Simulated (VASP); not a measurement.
# Electronic screening in RaF2, part 3 of 4

Wanted: eps infinity of RaF2, and its cost. The cell is of the fluorite type, one of the forms listed for this formula. The start is a cell from a database of measured crystal structures.

VASP 6.6.1, plane waves and PAW; the level of theory is named at each step.

So far, mean electronic dielectric tensor with local fields: step 3 (DFPT at PBE) 2.39.

The database entry behind the starting cell is an old determination (1936), so it need not match the best structure at ambient conditions.

## Step 4: Finite field at PBE

Level of this step: PBE; plane waves and PAW (Ra_sv, F) (VASP).

Perturbation theory isn't at hand for every functional, but a small finite field (LCALCEPS) is; this run is at PBE.

File INCAR:

```
SYSTEM = RaF2
PREC = Accurate
ENCUT = 520
EDIFF = 1E-08
NELM = 100
ISMEAR = 0
SIGMA = 0.01
LREAL = .FALSE.
ALGO = Normal
GGA = PE
NBANDS = 18
LWAVE = .FALSE.
LCHARG = .FALSE.
KPAR = 8
LCALCEPS = .TRUE.
EFIELD_PEAD = 0.005 0.005 0.005
```

File POSCAR:

```
RaF2
1.0
    0.0000000000      3.1840000000      3.1840000000
    3.1840000000      0.0000000000      3.1840000000
    3.1840000000      3.1840000000      0.0000000000
Ra F
1 2
Direct
    0.0000000000      0.0000000000      0.0000000000
    0.7500000000      0.7500000000      0.7500000000
    0.2500000000      0.2500000000      0.2500000000
```

File KPOINTS:

```
Automatic mesh
0
Gamma
8 8 8
0 0 0
```

The projector-augmented-wave data sets are Ra_sv and F (PBE family, release 64).

Launch:

```bash
$ mpirun -np 8 vasp_std
```

Log:

```text
[... set-up lines as in an earlier step ...]
 entering main loop
       N       E                     dE             d eps       ncg     rms          rms(c)
[... 21 cycles as in an earlier step ...]
       N       E                     dE             d eps       ncg     rms          rms(c)
SDA:   1    -0.163233896328E+02   -0.16323E+02   -0.32016E-10  2700   0.800E-10   0.000E+00
DMP:   2    -0.163233896326E+02    0.25966E-09   -0.44276E-09  2700   0.108E-08   0.745E-10
 final diagonalization occupied
 p_tot=( -0.642E-10 -0.219E-09 -0.211E-09 )
       N       E                     dE             d eps       ncg     rms          rms(c)
 p_tot=( -0.642E-10 -0.219E-09 -0.211E-09 )
dp_tot=(  0.000E+00  0.000E+00  0.000E+00 )  diag[e(oo)]=(  1.00000    ---      ---   )
SDA:   1    -0.163233896328E+02    0.60481E-10   -0.63910E-05  2700   0.160E-04   0.000E+00
 p_tot=(  0.128E-02  0.751E-09  0.744E-09 )
dp_tot=(  0.128E-02  0.970E-09  0.955E-09 )  diag[e(oo)]=(  1.71655    ---      ---   )
DMP:   2    -0.163233940448E+02   -0.44120E-05   -0.25450E-05  2700   0.320E-05   0.609E-05
 p_tot=(  0.243E-02  0.164E-08  0.165E-08 )
dp_tot=(  0.243E-02  0.186E-08  0.186E-08 )  diag[e(oo)]=(  2.36179    ---      ---   )
DMP:   3    -0.163233951743E+02   -0.11295E-05   -0.48096E-06  2700   0.157E-05  -0.712E-06
 p_tot=(  0.287E-02  0.207E-08  0.208E-08 )
dp_tot=(  0.287E-02  0.229E-08  0.229E-08 )  diag[e(oo)]=(  2.61007    ---      ---   )
DMP:   4    -0.163233953137E+02   -0.13939E-06   -0.46978E-06  2700   0.144E-05  -0.512E-06
 p_tot=(  0.279E-02  0.209E-08  0.209E-08 )
dp_tot=(  0.279E-02  0.231E-08  0.230E-08 )  diag[e(oo)]=(  2.56533    ---      ---   )
DMP:   5    -0.163233955678E+02   -0.25417E-06   -0.26227E-06  2700   0.608E-06   0.919E-07
 p_tot=(  0.258E-02  0.191E-08  0.190E-08 )
dp_tot=(  0.258E-02  0.213E-08  0.211E-08 )  diag[e(oo)]=(  2.44778    ---      ---   )
DMP:   6    -0.163233956941E+02   -0.12622E-06   -0.11546E-06  2700   0.300E-06  -0.225E-07
 p_tot=(  0.246E-02  0.174E-08  0.173E-08 )
dp_tot=(  0.246E-02  0.195E-08  0.194E-08 )  diag[e(oo)]=(  2.38031    ---      ---   )
DMP:   7    -0.163233957460E+02   -0.51912E-07   -0.60004E-07  2700   0.165E-06  -0.287E-07
 p_tot=(  0.244E-02  0.169E-08  0.170E-08 )
dp_tot=(  0.244E-02  0.191E-08  0.191E-08 )  diag[e(oo)]=(  2.36991    ---      ---   )
DMP:   8    -0.163233957753E+02   -0.29281E-07   -0.36652E-07  2700   0.946E-07  -0.578E-08
 p_tot=(  0.246E-02  0.173E-08  0.173E-08 )
dp_tot=(  0.246E-02  0.194E-08  0.194E-08 )  diag[e(oo)]=(  2.38058    ---      ---   )
DMP:   9    -0.163233957952E+02   -0.19927E-07   -0.20459E-07  2700   0.472E-07   0.767E-08
 p_tot=(  0.248E-02  0.175E-08  0.175E-08 )
dp_tot=(  0.248E-02  0.197E-08  0.196E-08 )  diag[e(oo)]=(  2.38815    ---      ---   )
DMP:  10    -0.163233958060E+02   -0.10763E-07   -0.10283E-07  2700   0.241E-07   0.304E-08
 p_tot=(  0.248E-02  0.175E-08  0.175E-08 )
dp_tot=(  0.248E-02  0.197E-08  0.196E-08 )  diag[e(oo)]=(  2.38894    ---      ---   )
DMP:  11    -0.163233958117E+02   -0.57503E-08   -0.59981E-08  2700   0.137E-07   0.257E-08
 final diagonalization full
 p_tot=(  0.247E-02  0.175E-08  0.175E-08 )
dp_tot=(  0.247E-02  0.197E-08  0.196E-08 )  diag[e(oo)]=(  2.38702    ---      ---   )
       N       E                     dE             d eps       ncg     rms          rms(c)
SDA:   1    -0.163233896324E+02    0.61736E-05   -0.10929E-09  2700   0.273E-09   0.000E+00
DMP:   2    -0.163233896320E+02    0.39608E-09   -0.17547E-10  2700   0.807E-10  -0.963E-10
 final diagonalization occupied
 p_tot=( -0.741E-10 -0.644E-10 -0.933E-10 )
       N       E                     dE             d eps       ncg     rms          rms(c)
 p_tot=( -0.741E-10 -0.644E-10 -0.933E-10 )
dp_tot=(  0.000E+00  0.000E+00  0.000E+00 )  diag[e(oo)]=(    ---    1.00000    ---   )
SDA:   1    -0.163233896320E+02    0.38631E-09   -0.63910E-05  2700   0.160E-04   0.000E+00
 p_tot=( -0.296E-07  0.128E-02 -0.224E-07 )
dp_tot=( -0.295E-07  0.128E-02 -0.223E-07 )  diag[e(oo)]=(    ---    1.71655    ---   )
DMP:   2    -0.163233940456E+02   -0.44136E-05   -0.25448E-05  2700   0.320E-05   0.609E-05
 p_tot=( -0.227E-07  0.243E-02 -0.156E-07 )
dp_tot=( -0.227E-07  0.243E-02 -0.155E-07 )  diag[e(oo)]=(    ---    2.36179    ---   )
DMP:   3    -0.163233951758E+02   -0.11302E-05   -0.48092E-06  2700   0.157E-05  -0.711E-06
 p_tot=( -0.440E-08  0.287E-02 -0.307E-09 )
dp_tot=( -0.432E-08  0.287E-02 -0.213E-09 )  diag[e(oo)]=(    ---    2.61007    ---   )
DMP:   4    -0.163233953139E+02   -0.13813E-06   -0.46976E-06  2700   0.144E-05  -0.512E-06
 p_tot=(  0.587E-08  0.279E-02  0.722E-08 )
dp_tot=(  0.594E-08  0.279E-02  0.732E-08 )  diag[e(oo)]=(    ---    2.56533    ---   )
DMP:   5    -0.163233955675E+02   -0.25358E-06   -0.26224E-06  2700   0.608E-06   0.920E-07
 p_tot=(  0.622E-08  0.258E-02  0.625E-08 )
dp_tot=(  0.629E-08  0.258E-02  0.634E-08 )  diag[e(oo)]=(    ---    2.44778    ---   )
DMP:   6    -0.163233956942E+02   -0.12678E-06   -0.11546E-06  2700   0.300E-06  -0.225E-07
 p_tot=(  0.316E-08  0.246E-02  0.279E-08 )
dp_tot=(  0.323E-08  0.246E-02  0.289E-08 )  diag[e(oo)]=(    ---    2.38031    ---   )
DMP:   7    -0.163233957463E+02   -0.52040E-07   -0.59996E-07  2700   0.165E-06  -0.287E-07
 p_tot=(  0.146E-08  0.244E-02  0.100E-08 )
dp_tot=(  0.153E-08  0.244E-02  0.110E-08 )  diag[e(oo)]=(    ---    2.36991    ---   )
DMP:   8    -0.163233957752E+02   -0.28936E-07   -0.36651E-07  2700   0.946E-07  -0.577E-08
 p_tot=(  0.159E-08  0.246E-02  0.111E-08 )
dp_tot=(  0.167E-08  0.246E-02  0.120E-08 )  diag[e(oo)]=(    ---    2.38058    ---   )
DMP:   9    -0.163233957952E+02   -0.19931E-07   -0.20458E-07  2700   0.472E-07   0.767E-08
 p_tot=(  0.208E-08  0.248E-02  0.166E-08 )
dp_tot=(  0.215E-08  0.248E-02  0.175E-08 )  diag[e(oo)]=(    ---    2.38815    ---   )
DMP:  10    -0.163233958060E+02   -0.10886E-07   -0.10282E-07  2700   0.241E-07   0.304E-08
 p_tot=(  0.206E-08  0.248E-02  0.179E-08 )
dp_tot=(  0.213E-08  0.248E-02  0.188E-08 )  diag[e(oo)]=(    ---    2.38894    ---   )
DMP:  11    -0.163233958117E+02   -0.56584E-08   -0.59981E-08  2700   0.137E-07   0.257E-08
 final diagonalization full
 p_tot=(  0.174E-08  0.247E-02  0.164E-08 )
dp_tot=(  0.182E-08  0.247E-02  0.173E-08 )  diag[e(oo)]=(    ---    2.38702    ---   )
       N       E                     dE             d eps       ncg     rms          rms(c)
SDA:   1    -0.163233896322E+02    0.61738E-05   -0.18106E-10  2700   0.453E-10   0.000E+00
DMP:   2    -0.163233896326E+02   -0.34174E-09   -0.67822E-11  2700   0.167E-10   0.726E-12
 final diagonalization occupied
 p_tot=( -0.409E-10 -0.350E-10 -0.132E-09 )
       N       E                     dE             d eps       ncg     rms          rms(c)
 p_tot=( -0.409E-10 -0.350E-10 -0.132E-09 )
dp_tot=(  0.000E+00  0.000E+00  0.000E+00 )  diag[e(oo)]=(    ---      ---    1.00000 )
SDA:   1    -0.163233896326E+02   -0.34493E-09   -0.63910E-05  2700   0.160E-04   0.000E+00
 p_tot=( -0.395E-07 -0.393E-07  0.128E-02 )
dp_tot=( -0.395E-07 -0.393E-07  0.128E-02 )  diag[e(oo)]=(    ---      ---    1.71655 )
DMP:   2    -0.163233940457E+02   -0.44131E-05   -0.25448E-05  2700   0.320E-05   0.609E-05
 p_tot=( -0.297E-07 -0.294E-07  0.243E-02 )
dp_tot=( -0.296E-07 -0.294E-07  0.243E-02 )  diag[e(oo)]=(    ---      ---    2.36179 )
DMP:   3    -0.163233951761E+02   -0.11304E-05   -0.48091E-06  2700   0.157E-05  -0.711E-06
 p_tot=( -0.463E-08 -0.445E-08  0.287E-02 )
dp_tot=( -0.459E-08 -0.442E-08  0.287E-02 )  diag[e(oo)]=(    ---      ---    2.61007 )
DMP:   4    -0.163233953142E+02   -0.13812E-06   -0.46976E-06  2700   0.144E-05  -0.512E-06
 p_tot=(  0.873E-08  0.883E-08  0.279E-02 )
dp_tot=(  0.877E-08  0.886E-08  0.279E-02 )  diag[e(oo)]=(    ---      ---    2.56533 )
DMP:   5    -0.163233955675E+02   -0.25330E-06   -0.26224E-06  2700   0.608E-06   0.920E-07
 p_tot=(  0.834E-08  0.840E-08  0.258E-02 )
dp_tot=(  0.839E-08  0.843E-08  0.258E-02 )  diag[e(oo)]=(    ---      ---    2.44778 )
DMP:   6    -0.163233956943E+02   -0.12679E-06   -0.11546E-06  2700   0.300E-06  -0.225E-07
 p_tot=(  0.353E-08  0.356E-08  0.246E-02 )
dp_tot=(  0.357E-08  0.359E-08  0.246E-02 )  diag[e(oo)]=(    ---      ---    2.38031 )
DMP:   7    -0.163233957464E+02   -0.52123E-07   -0.59996E-07  2700   0.165E-06  -0.287E-07
 p_tot=(  0.935E-09  0.953E-09  0.244E-02 )
dp_tot=(  0.976E-09  0.988E-09  0.244E-02 )  diag[e(oo)]=(    ---      ---    2.36991 )
DMP:   8    -0.163233957753E+02   -0.28843E-07   -0.36651E-07  2700   0.946E-07  -0.577E-08
 p_tot=(  0.113E-08  0.113E-08  0.246E-02 )
dp_tot=(  0.117E-08  0.117E-08  0.246E-02 )  diag[e(oo)]=(    ---      ---    2.38058 )
DMP:   9    -0.163233957952E+02   -0.19910E-07   -0.20458E-07  2700   0.472E-07   0.767E-08
 p_tot=(  0.191E-08  0.191E-08  0.248E-02 )
dp_tot=(  0.195E-08  0.195E-08  0.248E-02 )  diag[e(oo)]=(    ---      ---    2.38815 )
DMP:  10    -0.163233958060E+02   -0.10874E-07   -0.10282E-07  2700   0.241E-07   0.304E-08
 p_tot=(  0.199E-08  0.200E-08  0.248E-02 )
dp_tot=(  0.203E-08  0.203E-08  0.248E-02 )  diag[e(oo)]=(    ---      ---    2.38894 )
DMP:  11    -0.163233958117E+02   -0.56925E-08   -0.59981E-08  2700   0.137E-07   0.257E-08
 final diagonalization full
 p_tot=(  0.165E-08  0.166E-08  0.247E-02 )
dp_tot=(  0.169E-08  0.169E-08  0.247E-02 )  diag[e(oo)]=(    ---      ---    2.38702 )
   1 F= -.16323396E+02 E0= -.16323396E+02  d E =-.772222E-32
```

The job ended after 22 min (8 MPI ranks of AMD EPYC 7R43, shared host; peak memory 6.8 GiB; 2.9 h of CPU time).

OUTCAR, selected parts (step 4):

```text
The static configuration has the point symmetry O_h .

 Found     29 irreducible k-points:

   NELECT =      24.0000    total number of electrons

            Ionic dipole moment: p[ion]=(     0.00000     0.00000     0.00000 ) |e| Angst

 Total electronic dipole moment: p[elc]=(     0.00000     0.00000     0.00247 ) |e| Angst

 MACROSCOPIC STATIC DIELECTRIC TENSOR (including local field effects)
 ------------------------------------------------------
           2.387019     0.000000     0.000000
           0.000000     2.387019     0.000000
          -0.000000     0.000000     2.387019
 ------------------------------------------------------

 PIEZOELECTRIC TENSOR (including local field effects) (C/m^2)
          XX          YY          ZZ          XY          YZ          ZX
  --------------------------------------------------------------------------------
  x     0.00000     0.00000     0.00000     0.00000     0.00000     0.00000
  y     0.00000     0.00000     0.00000     0.00000     0.00000     0.00000
  z     0.00000     0.00000     0.00000     0.00000     0.00000     0.00000

 BORN EFFECTIVE CHARGES (including local field effects) (in |e|, cummulative output)
 ---------------------------------------------------------------------------------
 ion    1
    1     2.70481     0.00000     0.00000
    2    -0.00000     2.70481    -0.00000
    3    -0.00000    -0.00000     2.70481
 ion    2
    1    -1.35241     0.00000     0.00000
    2     0.00000    -1.35241    -0.00000
    3     0.00000    -0.00000    -1.35241
 ion    3
    1    -1.35241    -0.00000     0.00000
    2     0.00000    -1.35241    -0.00000
    3    -0.00000    -0.00000    -1.35241

  Total        0.7206513      0.7206513      0.7206513      0.0000000     -0.0000000     -0.0000000
  in kB       17.8849035     17.8849035     17.8849035      0.0000000     -0.0000000     -0.0000000
  external PRESSURE =      17.8849035 kB  Pullay stress =       0.0000000 kB

 POSITION                                       TOTAL-FORCE (eV/Angst)
 -----------------------------------------------------------------------------------
      0.00000      0.00000      0.00000         0.000000     -0.000000      0.000000
      4.77600      4.77600      4.77600         0.000000      0.000000      0.000000
      1.59200      1.59200      1.59200        -0.000000     -0.000000     -0.000000
 -----------------------------------------------------------------------------------
    total drift:                                0.000000      0.000000      0.000000

[... 9 parts as in an earlier step ...]
```

Electronic dielectric tensor with local fields:

```
2.39 0.00 0.00
0.00 2.39 0.00
0.00 0.00 2.39
```

Born effective charge (e), principal values of the symmetric part by kind of site:

```csv
atom,atoms with these values,low,middle,high,mean
Ra1,1,2.70,2.70,2.70,2.70
F2,2,-1.35,-1.35,-1.35,-1.35
```

In full for F2:

```
-1.35  0.00  0.00
 0.00 -1.35  0.00
 0.00  0.00 -1.35
```

The mean electronic (clamped-ion) dielectric constant is 2.39, +0.0 % against the run before.

The electronic dielectric tensor with local fields is isotropic, 2.39. Mean Born effective charge: Ra1 2.70, F2 -1.35 e.

(Continued in part 4 of 4.)

[Lines on the potential files, build, host, timing and source positions are cut from VASP's logs without a mark.]

[Logs are printed without paths, hosts, clocks, repeated set-up lines and the standing remarks that a program may print on its own settings, such as how far it seeks lower states.]

[Hosts, paths, dates, database ids (printed as entryN), source tags and the programs' standing remarks are cut or masked in the printed files.]
